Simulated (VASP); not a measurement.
**Gap of BaZnAsF, level by level**

Wanted: bands and gap of BaZnAsF from one functional after another. The levels: LDA, PBEsol, r2SCAN, TB-mBJ, SCAN, LAK, HSE06, PBEsol + SOC and TB-mBJ + SOC. LASPH is on for some levels and off for others; the table marks which. The start is a computed cell from the Materials Project.

Method: LDA; plane waves and PAW (Ba_sv, Zn, As, F), in the first sound run; inputs show where later runs differ, in VASP 6.6.1.

Most raw output is cut from this account.

### Step 1. Starting point

It takes space group P4/nmm (No. 129, tetragonal). Conventional cell: a = 4.299 Å, b = 4.299 Å, c = 9.622 Å, α = 90.00°, β = 90.00°, γ = 90.00°. Nearest to Ba lie 4 F at 2.67 Å and 4 As at 3.49 Å. Nearest to Zn lie 4 As at 2.63 Å. Nearest to As lie 4 Zn at 2.63 Å and 4 Ba at 3.49 Å. Nearest to F lie 4 Ba at 2.67 Å. Farther neighbours and most contacts between anions are not listed.

Structure file:

```cif
data_structure
_symmetry_space_group_name_H-M 'P4/nmm:1'
_symmetry_Int_Tables_number 129
_cell_length_a 4.2992
_cell_length_b 4.2992
_cell_length_c 9.6217
_cell_angle_alpha 90.000
_cell_angle_beta 90.000
_cell_angle_gamma 90.000
_cell_volume 177.84
loop_
_atom_site_label
_atom_site_type_symbol
_atom_site_symmetry_multiplicity
_atom_site_Wyckoff_symbol
_atom_site_fract_x
_atom_site_fract_y
_atom_site_fract_z
_atom_site_occupancy
Ba1 Ba 2 c 0.00000 0.50000 0.83549 1
Zn1 Zn 2 b 0.50000 0.50000 0.50000 1
As1 As 2 c 0.00000 0.50000 0.34339 1
F1 F 2 a 0.50000 0.50000 0.00000 1
```

### Step 2. Bands with LDA, k 3×3×2

Levels along the symmetry lines show where the bands peak and cross; KPOINTS_OPT computes them in the converged potential. LDA, the lowest rung, knows the local density alone.

INCAR

```
SYSTEM = BaZnAsF
PREC = Accurate
ENCUT = 520
EDIFF = 1E-06
NELM = 100
ISMEAR = 0
SIGMA = 0.02
LREAL = .FALSE.
ALGO = Normal
GGA = CA
NBANDS = 54
LORBIT = 11
LWAVE = .FALSE.
LCHARG = .FALSE.
KPAR = 2
NCORE = 4
```

POSCAR

```
BaZnAsF
1.0
    4.2992330000      0.0000000000      0.0000000000
    0.0000000000      4.2992330000      0.0000000000
    0.0000000000      0.0000000000      9.6216940000
Ba Zn As F
2 2 2 2
Direct
    0.0000000000      0.5000000000      0.8354870000
    0.5000000000      0.0000000000      0.1645130000
    0.5000000000      0.5000000000      0.5000000000
    0.0000000000      0.0000000000      0.5000000000
    0.0000000000      0.5000000000      0.3433890000
    0.5000000000      0.0000000000      0.6566110000
    0.5000000000      0.5000000000      0.0000000000
    0.0000000000      0.0000000000      0.0000000000
```

KPOINTS

```
Automatic mesh
0
Gamma
3 3 2
0 0 0
```

KPOINTS_OPT

```
Line mode
12
Line-mode
Reciprocal
  0.00000000   0.00000000   0.00000000 GAMMA
  0.00000000   0.50000000   0.00000000 X

  0.00000000   0.50000000   0.00000000 X
  0.50000000   0.50000000   0.00000000 M

  0.50000000   0.50000000   0.00000000 M
  0.00000000   0.00000000   0.00000000 GAMMA

  0.00000000   0.00000000   0.00000000 GAMMA
  0.00000000   0.00000000   0.50000000 Z

  0.00000000   0.00000000   0.50000000 Z
  0.00000000   0.50000000   0.50000000 R

  0.00000000   0.50000000   0.50000000 R
  0.50000000   0.50000000   0.50000000 A

  0.50000000   0.50000000   0.50000000 A
  0.00000000   0.00000000   0.50000000 Z

  0.00000000   0.50000000   0.00000000 X
  0.00000000   0.50000000   0.50000000 R

  0.50000000   0.50000000   0.00000000 M
  0.50000000   0.50000000   0.50000000 A
```

Potentials, in the order of the species: Ba_sv, Zn, As and F (PBE family, release 64).

Launch:

```sh
$ mpirun -np 8 vasp_std
```

Elapsed: 34 s, on 8 MPI ranks of Intel Xeon 6975P-C (Granite Rapids), shared host; peak memory 1.6 GiB.

Spin-orbit coupling is off here; with elements this heavy it splits and shifts levels by tenths of an eV or more. Harder data sets than Ba_sv exist (the GW ones), and pressures, volumes and forces can shift noticeably with them. The PAW data sets were made with PBE, though LDA sets exist; this is a small mismatch. At this level the cell is under a tension of 5.3 GPa, so at these settings it is away from equilibrium.

Numbers from this step:

```yaml
scf_cycles: 14
electrons: 68
bands: 54
irreducible_k_points: 6
symmetry_operations: 16
free_energy_toten: -38.56 eV
energy_at_zero_smearing: -38.56 eV
fermi_energy: 2.588 eV
pressure: -5.269 GPa
metallic: no
least_gap_on_mesh_and_path: 0.04230 eV
least_direct_gap_on_mesh_and_path: 0.04230 eV
valence_top_at_k: 0, 0, 0
conduction_bottom_at_k: 0, 0, 0
least_direct_gap_at_k: 0, 0, 0
```

Electronic bands along the path, in eV, zero at the valence-band top; v1 is the highest filled band, c1 the lowest empty one:

```
          point     v4     v3     v2     v1    c1    c2    c3    c4
              Γ  -2.02  -0.63   0.00   0.00  0.04  1.37  1.51  2.24
0.45 of the way  -1.71  -1.24  -0.59  -0.18  1.04  2.12  2.42  2.97
              X  -1.09  -1.09  -0.86  -0.86  1.59  1.59  2.65  2.65
0.55 of the way  -2.27  -2.27  -1.58  -1.58  2.20  2.20  2.86  2.86
              M  -2.39  -2.39  -2.36  -2.36  2.09  2.09  2.69  2.69
0.55 of the way  -2.78  -1.37  -1.15  -0.79  2.41  2.60  2.85  3.05
              Γ  -2.02  -0.63   0.00   0.00  0.04  1.37  1.51  2.24
0.55 of the way  -2.02  -0.82   0.00   0.00  0.09  1.39  1.87  1.92
              Z  -2.02  -0.95  -0.01  -0.01  0.13  1.48  1.68  2.17
0.45 of the way  -1.70  -1.06  -0.61  -0.20  1.08  2.07  2.40  3.29
              R  -1.05  -1.05  -0.85  -0.85  1.67  1.67  2.65  2.65
0.45 of the way  -2.06  -2.06  -1.49  -1.49  2.42  2.42  2.97  2.97
              A  -2.39  -2.39  -2.35  -2.35  2.31  2.31  2.76  2.76
0.55 of the way  -2.85  -1.36  -1.07  -0.74  2.48  2.78  2.88  3.55
              Z  -2.02  -0.95  -0.01  -0.01  0.13  1.48  1.68  2.17
      jump to X  -1.09  -1.09  -0.86  -0.86  1.59  1.59  2.65  2.65
0.55 of the way  -1.07  -1.07  -0.86  -0.86  1.63  1.63  2.66  2.66
              R  -1.05  -1.05  -0.85  -0.85  1.67  1.67  2.65  2.65
      jump to M  -2.39  -2.39  -2.36  -2.36  2.09  2.09  2.69  2.69
0.45 of the way  -2.37  -2.37  -2.37  -2.37  2.17  2.17  2.72  2.72
              A  -2.39  -2.39  -2.35  -2.35  2.31  2.31  2.76  2.76
```

Of the projections kept (Ba, Zn, As, F), the largest for each band there; the rest of the weight can lie on other orbitals:

```
point       v4       v3       v2       v1       c1       c2       c3       c4
    Γ  As 0.58  As 0.63  As 0.76  As 0.76  Zn 0.86  Zn 0.40  As 0.54  Ba 0.49
    X  As 0.68  As 0.68  As 0.68  As 0.68  Zn 0.46  Zn 0.46  Ba 0.64  Ba 0.64
    M  As 0.61  As 0.61  As 0.60  As 0.60  Ba 0.45  Ba 0.45  Zn 0.40  Zn 0.40
    Γ  As 0.58  As 0.63  As 0.76  As 0.76  Zn 0.86  Zn 0.40  As 0.54  Ba 0.49
    Z  As 0.58  As 0.68  As 0.76  As 0.76  Zn 0.89  Zn 0.42  Ba 0.73  As 0.51
    R  As 0.69  As 0.69  As 0.67  As 0.67  Zn 0.51  Zn 0.51  Ba 0.67  Ba 0.67
```

Force by atom:

```
atom  x (eV/Å)  y (eV/Å)  z (eV/Å)   size
 Ba1     0.000     0.000     0.278  0.278
 Ba2     0.000     0.000    -0.278  0.278
 Zn3     0.000     0.000     0.000  0.000
 Zn4     0.000     0.000     0.000  0.000
 As5     0.000     0.000     0.304  0.304
 As6     0.000     0.000    -0.304  0.304
  F7     0.000     0.000     0.000  0.000
  F8     0.000     0.000     0.000  0.000
```

The gap is 0.04 eV, direct at Γ.

### Step 3. Bands with PBEsol, k 3×3×2

This step: PBEsol; plane waves and PAW (Ba_sv, Zn, As, F) (VASP 6.6.1).

PBEsol restores the gradient expansion of exchange and is tuned for the cells of solids.

INCAR, as its differences from that of step 2:

```diff
@@ -9,3 +9,3 @@
 ALGO = Normal
-GGA = CA
+GGA = PS
 NBANDS = 54
```

POSCAR is that of step 2.

KPOINTS is that of step 2.

KPOINTS_OPT is that of step 2.

Launch:

```sh
$ mpirun -np 8 vasp_std
```

Run time: 35 s. Hardware: 8 MPI ranks; peak memory 1.6 GiB.

The PAW data sets were made with PBE, which is usual practice but a small mismatch for other functionals. At this level the cell is under a tension of 3.1 GPa, so at these settings it is away from equilibrium.

This step gave:

```yaml
free_energy_toten: -36.16 eV
fermi_energy: 2.788 eV
pressure: -3.115 GPa
least_gap_on_mesh_and_path: 0.1217 eV
least_direct_gap_on_mesh_and_path: 0.1218 eV
```

The electronic bands at the labelled points (eV, zero at the valence-band top; v1 is the highest filled band, c1 the lowest empty one):

```
          point     v4     v3     v2     v1    c1    c2    c3    c4
              Γ  -2.03  -0.62   0.00   0.00  0.12  1.38  1.61  2.27
0.45 of the way  -1.72  -1.24  -0.58  -0.17  1.09  2.17  2.49  3.02
              X  -1.10  -1.10  -0.86  -0.86  1.64  1.64  2.71  2.71
0.55 of the way  -2.28  -2.28  -1.59  -1.59  2.26  2.26  2.89  2.89
              M  -2.40  -2.40  -2.37  -2.37  2.13  2.13  2.74  2.74
0.55 of the way  -2.79  -1.37  -1.15  -0.78  2.46  2.68  2.93  3.11
              Γ  -2.03  -0.62   0.00   0.00  0.12  1.38  1.61  2.27
0.55 of the way  -2.03  -0.80   0.00   0.00  0.17  1.41  1.92  1.99
              Z  -2.03  -0.93  -0.01  -0.01  0.22  1.49  1.73  2.24
0.45 of the way  -1.70  -1.06  -0.60  -0.19  1.13  2.12  2.45  3.38
              R  -1.05  -1.05  -0.85  -0.85  1.72  1.72  2.70  2.70
0.45 of the way  -2.07  -2.07  -1.49  -1.49  2.48  2.48  2.99  2.99
              A  -2.40  -2.40  -2.36  -2.36  2.33  2.33  2.80  2.80
0.55 of the way  -2.86  -1.37  -1.07  -0.74  2.52  2.85  2.95  3.59
              Z  -2.03  -0.93  -0.01  -0.01  0.22  1.49  1.73  2.24
      jump to X  -1.10  -1.10  -0.86  -0.86  1.64  1.64  2.71  2.71
0.55 of the way  -1.07  -1.07  -0.85  -0.85  1.68  1.68  2.72  2.72
              R  -1.05  -1.05  -0.85  -0.85  1.72  1.72  2.70  2.70
      jump to M  -2.40  -2.40  -2.37  -2.37  2.13  2.13  2.74  2.74
0.45 of the way  -2.38  -2.38  -2.38  -2.38  2.21  2.21  2.77  2.77
              A  -2.40  -2.40  -2.36  -2.36  2.33  2.33  2.80  2.80
```

Of the projections kept (Ba, Zn, As, F), the largest for each band there; the rest of the weight can lie on other orbitals:

```
point       v4       v3       v2       v1       c1       c2       c3       c4
    Γ  As 0.58  As 0.63  As 0.75  As 0.75  Zn 0.85  Zn 0.41  As 0.55  Ba 0.49
    X  As 0.68  As 0.68  As 0.67  As 0.67  Zn 0.46  Zn 0.46  Ba 0.64  Ba 0.64
    M  As 0.61  As 0.61  As 0.60  As 0.60  Ba 0.44  Ba 0.44  Zn 0.40  Zn 0.40
    Γ  As 0.58  As 0.63  As 0.75  As 0.75  Zn 0.85  Zn 0.41  As 0.55  Ba 0.49
    Z  As 0.58  As 0.69  As 0.76  As 0.76  Zn 0.89  Zn 0.43  Ba 0.73  As 0.53
    R  As 0.69  As 0.69  As 0.67  As 0.67  Zn 0.51  Zn 0.51  Ba 0.67  Ba 0.67
```

Force by atom:

```
atom  x (eV/Å)  y (eV/Å)  z (eV/Å)   size
 Ba1     0.000     0.000     0.116  0.116
 Ba2     0.000     0.000    -0.116  0.116
 Zn3     0.000     0.000     0.000  0.000
 Zn4     0.000     0.000     0.000  0.000
 As5     0.000     0.000     0.178  0.178
 As6     0.000     0.000    -0.178  0.178
  F7     0.000     0.000     0.000  0.000
  F8     0.000     0.000     0.000  0.000
```

The gap is 0.12 eV, direct at Γ. Against LDA that is +0.08 eV; the cost is about the same.

### Step 4. Bands with r2SCAN, k 3×3×2

This step: r2SCAN; plane waves and PAW (Ba_sv, Zn, As, F) (VASP 6.6.1).

r2SCAN adds the kinetic-energy density, costs more than a GGA and is run with LASPH.

INCAR, as its differences from that of step 3:

```diff
@@ -9,3 +9,4 @@
 ALGO = Normal
-GGA = PS
+METAGGA = R2SCAN
+LASPH = .TRUE.
 NBANDS = 54
```

POSCAR is that of step 3.

KPOINTS is that of step 3.

KPOINTS_OPT is that of step 3.

Launch:

```sh
$ mpirun -np 8 vasp_std
```

Elapsed: 91 s, on 8 MPI ranks; peak memory 1.6 GiB; 11 min of CPU time.

The electronic bands at the labelled points (eV, zero at the valence-band top; v1 is the highest filled band, c1 the lowest empty one):

```
          point     v4     v3     v2     v1    c1    c2    c3    c4
              Γ  -2.07  -0.59   0.00   0.00  0.54  1.82  2.27  2.73
0.45 of the way  -1.75  -1.18  -0.56  -0.18  1.53  2.70  2.91  3.52
              X  -1.08  -1.08  -0.87  -0.87  2.12  2.12  3.15  3.15
0.55 of the way  -2.29  -2.29  -1.60  -1.60  2.69  2.69  3.34  3.34
              M  -2.41  -2.41  -2.38  -2.38  2.56  2.56  3.18  3.18
0.55 of the way  -2.81  -1.36  -1.13  -0.78  2.86  3.14  3.36  3.63
              Γ  -2.07  -0.59   0.00   0.00  0.54  1.82  2.27  2.73
0.55 of the way  -2.07  -0.73   0.00   0.00  0.59  1.87  2.39  2.61
              Z  -2.07  -0.84  -0.01  -0.01  0.63  1.95  2.21  2.84
0.45 of the way  -1.74  -1.03  -0.57  -0.19  1.57  2.64  2.90  3.89
              R  -1.04  -1.04  -0.87  -0.87  2.20  2.20  3.17  3.17
0.45 of the way  -2.07  -2.07  -1.49  -1.49  2.93  2.93  3.46  3.46
              A  -2.40  -2.40  -2.38  -2.38  2.80  2.80  3.24  3.24
0.55 of the way  -2.88  -1.35  -1.06  -0.73  2.96  3.34  3.38  4.11
              Z  -2.07  -0.84  -0.01  -0.01  0.63  1.95  2.21  2.84
      jump to X  -1.08  -1.08  -0.87  -0.87  2.12  2.12  3.15  3.15
0.55 of the way  -1.06  -1.06  -0.87  -0.87  2.16  2.16  3.17  3.17
              R  -1.04  -1.04  -0.87  -0.87  2.20  2.20  3.17  3.17
      jump to M  -2.41  -2.41  -2.38  -2.38  2.56  2.56  3.18  3.18
0.45 of the way  -2.40  -2.40  -2.39  -2.39  2.65  2.65  3.21  3.21
              A  -2.40  -2.40  -2.38  -2.38  2.80  2.80  3.24  3.24
```

Of the projections kept (Ba, Zn, As, F), the largest for each band there; the rest of the weight can lie on other orbitals:

```
point       v4       v3       v2       v1       c1       c2       c3       c4
    Γ  As 0.60  As 0.66  As 0.76  As 0.76  Zn 0.85  Zn 0.40  As 0.57  Ba 0.49
    X  As 0.70  As 0.70  As 0.68  As 0.68  Zn 0.48  Zn 0.48  Ba 0.65  Ba 0.65
    M  As 0.63  As 0.63  As 0.62  As 0.62  Ba 0.44  Ba 0.44  Zn 0.41  Zn 0.41
    Γ  As 0.60  As 0.66  As 0.76  As 0.76  Zn 0.85  Zn 0.40  As 0.57  Ba 0.49
    Z  As 0.59  As 0.71  As 0.76  As 0.76  Zn 0.88  Zn 0.43  Ba 0.71  As 0.53
    R  As 0.70  As 0.70  As 0.68  As 0.68  Zn 0.52  Zn 0.52  Ba 0.68  Ba 0.68
```

The gap is 0.54 eV, direct at Γ. Against LDA that is +0.50 eV; this run took 2.7 times the core time.

### Step 5. Bands with TB-mBJ, k 3×3×2

This step: TB-mBJ; plane waves and PAW (Ba_sv, Zn, As, F) (VASP 6.6.1).

TB-mBJ is a local potential fitted to gaps: it costs far less than a hybrid but gives no energy.

INCAR, as its differences from that of step 4:

```diff
@@ -4,3 +4,3 @@
 EDIFF = 1E-06
-NELM = 100
+NELM = 150
 ISMEAR = 0
@@ -9,3 +9,3 @@
 ALGO = Normal
-METAGGA = R2SCAN
+METAGGA = MBJ
 LASPH = .TRUE.
```

POSCAR is that of step 4.

KPOINTS is that of step 4.

KPOINTS_OPT is that of step 4.

Launch:

```sh
$ mpirun -np 8 vasp_std
```

Elapsed: 1.8 min, on 8 MPI ranks; peak memory 1.7 GiB.

The electronic loop ended without reaching EDIFF, so its numbers are not used.

### Step 6. Bands with SCAN, k 3×3×2

This step: SCAN; plane waves and PAW (Ba_sv, Zn, As, F) (VASP 6.6.1).

SCAN adds the kinetic-energy density; it is numerically more delicate than r2SCAN.

INCAR, as its differences from that of step 5:

```diff
@@ -4,3 +4,3 @@
 EDIFF = 1E-06
-NELM = 150
+NELM = 100
 ISMEAR = 0
@@ -9,3 +9,3 @@
 ALGO = Normal
-METAGGA = MBJ
+METAGGA = SCAN
 LASPH = .TRUE.
```

POSCAR is that of step 5.

KPOINTS is that of step 5.

KPOINTS_OPT is that of step 5.

Launch:

```sh
$ mpirun -np 8 vasp_std
```

Run time: 90 s. Hardware: 8 MPI ranks; peak memory 1.7 GiB.

At this level the cell is under a tension of 2.2 GPa, so at these settings it is away from equilibrium.

The electronic bands at the labelled points (eV, zero at the valence-band top; v1 is the highest filled band, c1 the lowest empty one):

```
          point     v4     v3     v2     v1    c1    c2    c3    c4
              Γ  -2.09  -0.57   0.00   0.00  0.46  1.79  2.15  2.68
0.45 of the way  -1.77  -1.18  -0.55  -0.18  1.46  2.63  2.85  3.48
              X  -1.08  -1.08  -0.88  -0.88  2.06  2.06  3.10  3.10
0.55 of the way  -2.29  -2.29  -1.59  -1.59  2.63  2.63  3.28  3.28
              M  -2.42  -2.42  -2.38  -2.38  2.50  2.50  3.12  3.12
0.55 of the way  -2.82  -1.36  -1.12  -0.77  2.82  3.07  3.28  3.57
              Γ  -2.09  -0.57   0.00   0.00  0.46  1.79  2.15  2.68
0.55 of the way  -2.08  -0.72   0.00   0.00  0.50  1.83  2.35  2.50
              Z  -2.08  -0.83  -0.01  -0.01  0.54  1.91  2.17  2.73
0.45 of the way  -1.75  -1.03  -0.55  -0.20  1.50  2.57  2.84  3.83
              R  -1.04  -1.04  -0.87  -0.87  2.13  2.13  3.12  3.12
0.45 of the way  -2.07  -2.07  -1.48  -1.48  2.86  2.86  3.41  3.41
              A  -2.41  -2.41  -2.38  -2.38  2.74  2.74  3.18  3.18
0.55 of the way  -2.89  -1.36  -1.05  -0.72  2.91  3.25  3.30  4.08
              Z  -2.08  -0.83  -0.01  -0.01  0.54  1.91  2.17  2.73
      jump to X  -1.08  -1.08  -0.88  -0.88  2.06  2.06  3.10  3.10
0.55 of the way  -1.06  -1.06  -0.88  -0.88  2.10  2.10  3.12  3.12
              R  -1.04  -1.04  -0.87  -0.87  2.13  2.13  3.12  3.12
      jump to M  -2.42  -2.42  -2.38  -2.38  2.50  2.50  3.12  3.12
0.45 of the way  -2.40  -2.40  -2.39  -2.39  2.59  2.59  3.15  3.15
              A  -2.41  -2.41  -2.38  -2.38  2.74  2.74  3.18  3.18
```

Of the projections kept (Ba, Zn, As, F), the largest for each band there; the rest of the weight can lie on other orbitals:

```
point       v4       v3       v2       v1       c1       c2       c3       c4
    Γ  As 0.59  As 0.65  As 0.76  As 0.76  Zn 0.86  Zn 0.41  As 0.56  Ba 0.48
    X  As 0.69  As 0.69  As 0.68  As 0.68  Zn 0.48  Zn 0.48  Ba 0.64  Ba 0.64
    M  As 0.62  As 0.62  As 0.61  As 0.61  Ba 0.44  Ba 0.44  Zn 0.41  Zn 0.41
    Γ  As 0.59  As 0.65  As 0.76  As 0.76  Zn 0.86  Zn 0.41  As 0.56  Ba 0.48
    Z  As 0.59  As 0.70  As 0.76  As 0.76  Zn 0.89  Zn 0.43  Ba 0.71  As 0.52
    R  As 0.70  As 0.70  As 0.68  As 0.68  Zn 0.52  Zn 0.52  Ba 0.67  Ba 0.67
```

The gap is 0.46 eV, direct at Γ. Against LDA that is +0.41 eV; this run took 2.6 times the core time.

### Step 7. Bands with LAK, k 3×3×2

This step: LAK; plane waves and PAW (Ba_sv, Zn, As, F) (VASP 6.6.1).

LAK is a meta-GGA built to open gaps without exact exchange.

INCAR, as its differences from that of step 6:

```diff
@@ -9,3 +9,3 @@
 ALGO = Normal
-METAGGA = SCAN
+METAGGA = LAK
 LASPH = .TRUE.
```

POSCAR is that of step 6.

KPOINTS is that of step 6.

KPOINTS_OPT is that of step 6.

Launch:

```sh
$ mpirun -np 8 vasp_std
```

Run time: 93 s. Hardware: 8 MPI ranks; peak memory 1.7 GiB; 11 min of CPU time.

Electronic bands along the path, in eV, zero at the valence-band top; v1 is the highest filled band, c1 the lowest empty one:

```
          point     v4     v3     v2     v1    c1    c2    c3    c4
              Γ  -2.08  -0.57   0.00   0.00  0.76  2.04  2.59  2.85
0.45 of the way  -1.77  -1.15  -0.55  -0.18  1.76  2.97  3.01  3.62
              X  -1.06  -1.06  -0.89  -0.89  2.37  2.37  3.22  3.22
0.55 of the way  -2.25  -2.25  -1.58  -1.58  2.82  2.82  3.51  3.51
              M  -2.39  -2.39  -2.34  -2.34  2.71  2.71  3.33  3.33
0.55 of the way  -2.78  -1.32  -1.10  -0.77  2.94  3.27  3.55  3.75
              Γ  -2.08  -0.57   0.00   0.00  0.76  2.04  2.59  2.85
0.55 of the way  -2.08  -0.71   0.00   0.00  0.82  2.10  2.50  2.96
              Z  -2.08  -0.81  -0.01  -0.01  0.86  2.19  2.31  3.19
0.45 of the way  -1.75  -1.00  -0.55  -0.20  1.82  2.87  3.01  3.93
              R  -1.03  -1.03  -0.88  -0.88  2.46  2.46  3.25  3.25
0.45 of the way  -2.03  -2.03  -1.47  -1.47  3.09  3.09  3.60  3.60
              A  -2.37  -2.37  -2.36  -2.36  2.99  2.99  3.40  3.40
0.55 of the way  -2.84  -1.32  -1.03  -0.73  3.06  3.53  3.57  4.24
              Z  -2.08  -0.81  -0.01  -0.01  0.86  2.19  2.31  3.19
      jump to X  -1.06  -1.06  -0.89  -0.89  2.37  2.37  3.22  3.22
0.55 of the way  -1.04  -1.04  -0.88  -0.88  2.42  2.42  3.24  3.24
              R  -1.03  -1.03  -0.88  -0.88  2.46  2.46  3.25  3.25
      jump to M  -2.39  -2.39  -2.34  -2.34  2.71  2.71  3.33  3.33
0.45 of the way  -2.38  -2.38  -2.35  -2.35  2.82  2.82  3.36  3.36
              A  -2.37  -2.37  -2.36  -2.36  2.99  2.99  3.40  3.40
```

Of the projections kept (Ba, Zn, As, F), the largest for each band there; the rest of the weight can lie on other orbitals:

```
point       v4       v3       v2       v1       c1       c2       c3       c4
    Γ  As 0.59  As 0.65  As 0.75  As 0.75  Zn 0.83  Ba 0.41  As 0.55  Ba 0.51
    X  As 0.70  As 0.70  As 0.68  As 0.68  Zn 0.47  Zn 0.47  Ba 0.67  Ba 0.67
    M  As 0.63  As 0.63  As 0.62  As 0.62  Ba 0.46  Ba 0.46  Zn 0.41  Zn 0.41
    Γ  As 0.59  As 0.65  As 0.75  As 0.75  Zn 0.83  Ba 0.41  As 0.55  Ba 0.51
    Z  As 0.59  As 0.70  As 0.76  As 0.76  Zn 0.87  Ba 0.41  Ba 0.73  As 0.45
    R  As 0.70  As 0.70  As 0.68  As 0.68  Zn 0.51  Zn 0.51  Ba 0.70  Ba 0.70
```

The gap is 0.76 eV, direct at Γ. Against LDA that is +0.72 eV; this run took 2.7 times the core time.

### Step 8. Starting orbitals for the hybrid

This step: PBEsol; plane waves and PAW (Ba_sv, Zn, As, F) (VASP 6.6.1).

A hybrid converges badly from random orbitals, so a cheap semilocal run writes a WAVECAR on the same mesh first.

INCAR

```
SYSTEM = BaZnAsF
PREC = Accurate
ENCUT = 520
EDIFF = 1E-05
NELM = 100
ISMEAR = 0
SIGMA = 0.02
LREAL = .FALSE.
ALGO = Normal
GGA = PS
NBANDS = 42
LORBIT = 11
LWAVE = .TRUE.
LCHARG = .FALSE.
KPAR = 2
NCORE = 4
```

POSCAR is that of step 7.

KPOINTS is that of step 7.

Launch:

```sh
$ mpirun -np 8 vasp_std
```

Elapsed: 3.6 s, on 8 MPI ranks; peak memory 1.3 GiB.

The gap is read on the k-mesh alone, so it is an upper bound where the band edges lie off the mesh.

A gap read on the k-mesh alone can miss the band edges.

This step gave:

* SCF cycles: 13
* bands: 42
* free energy (TOTEN): -36.16 eV
* Fermi energy: 2.788 eV
* pressure: -3.106 GPa
* gap on the k-mesh: 0.1217 eV
* least direct gap on the k-mesh: 0.1217 eV

Force by atom:

```
atom  x (eV/Å)  y (eV/Å)  z (eV/Å)   size
 Ba1     0.000     0.000     0.117  0.117
 Ba2     0.000     0.000    -0.117  0.117
 Zn3     0.000     0.000     0.000  0.000
 Zn4     0.000     0.000     0.000  0.000
 As5     0.000     0.000     0.178  0.178
 As6     0.000     0.000    -0.178  0.178
  F7     0.000     0.000     0.000  0.000
  F8     0.000     0.000     0.000  0.000
```

(Part 1 of 2 ends here.)

[Lines on the potential files, build, host, timing and source positions are cut from VASP's logs without a mark.]

[Logs are printed without paths, hosts, clocks, repeated set-up lines and the standing remarks that a program may print on its own settings, such as how far it seeks lower states.]

[Hosts, paths, dates, database ids (printed as entryN), source tags and the programs' standing remarks are cut or masked in the printed files.]

[A measured line is paired with the nearest computed mode of its activity, which favours agreement.]

[In band tables of VASP the shares of atoms and orbitals are scaled to a sum of 1 inside the atoms' spheres.]
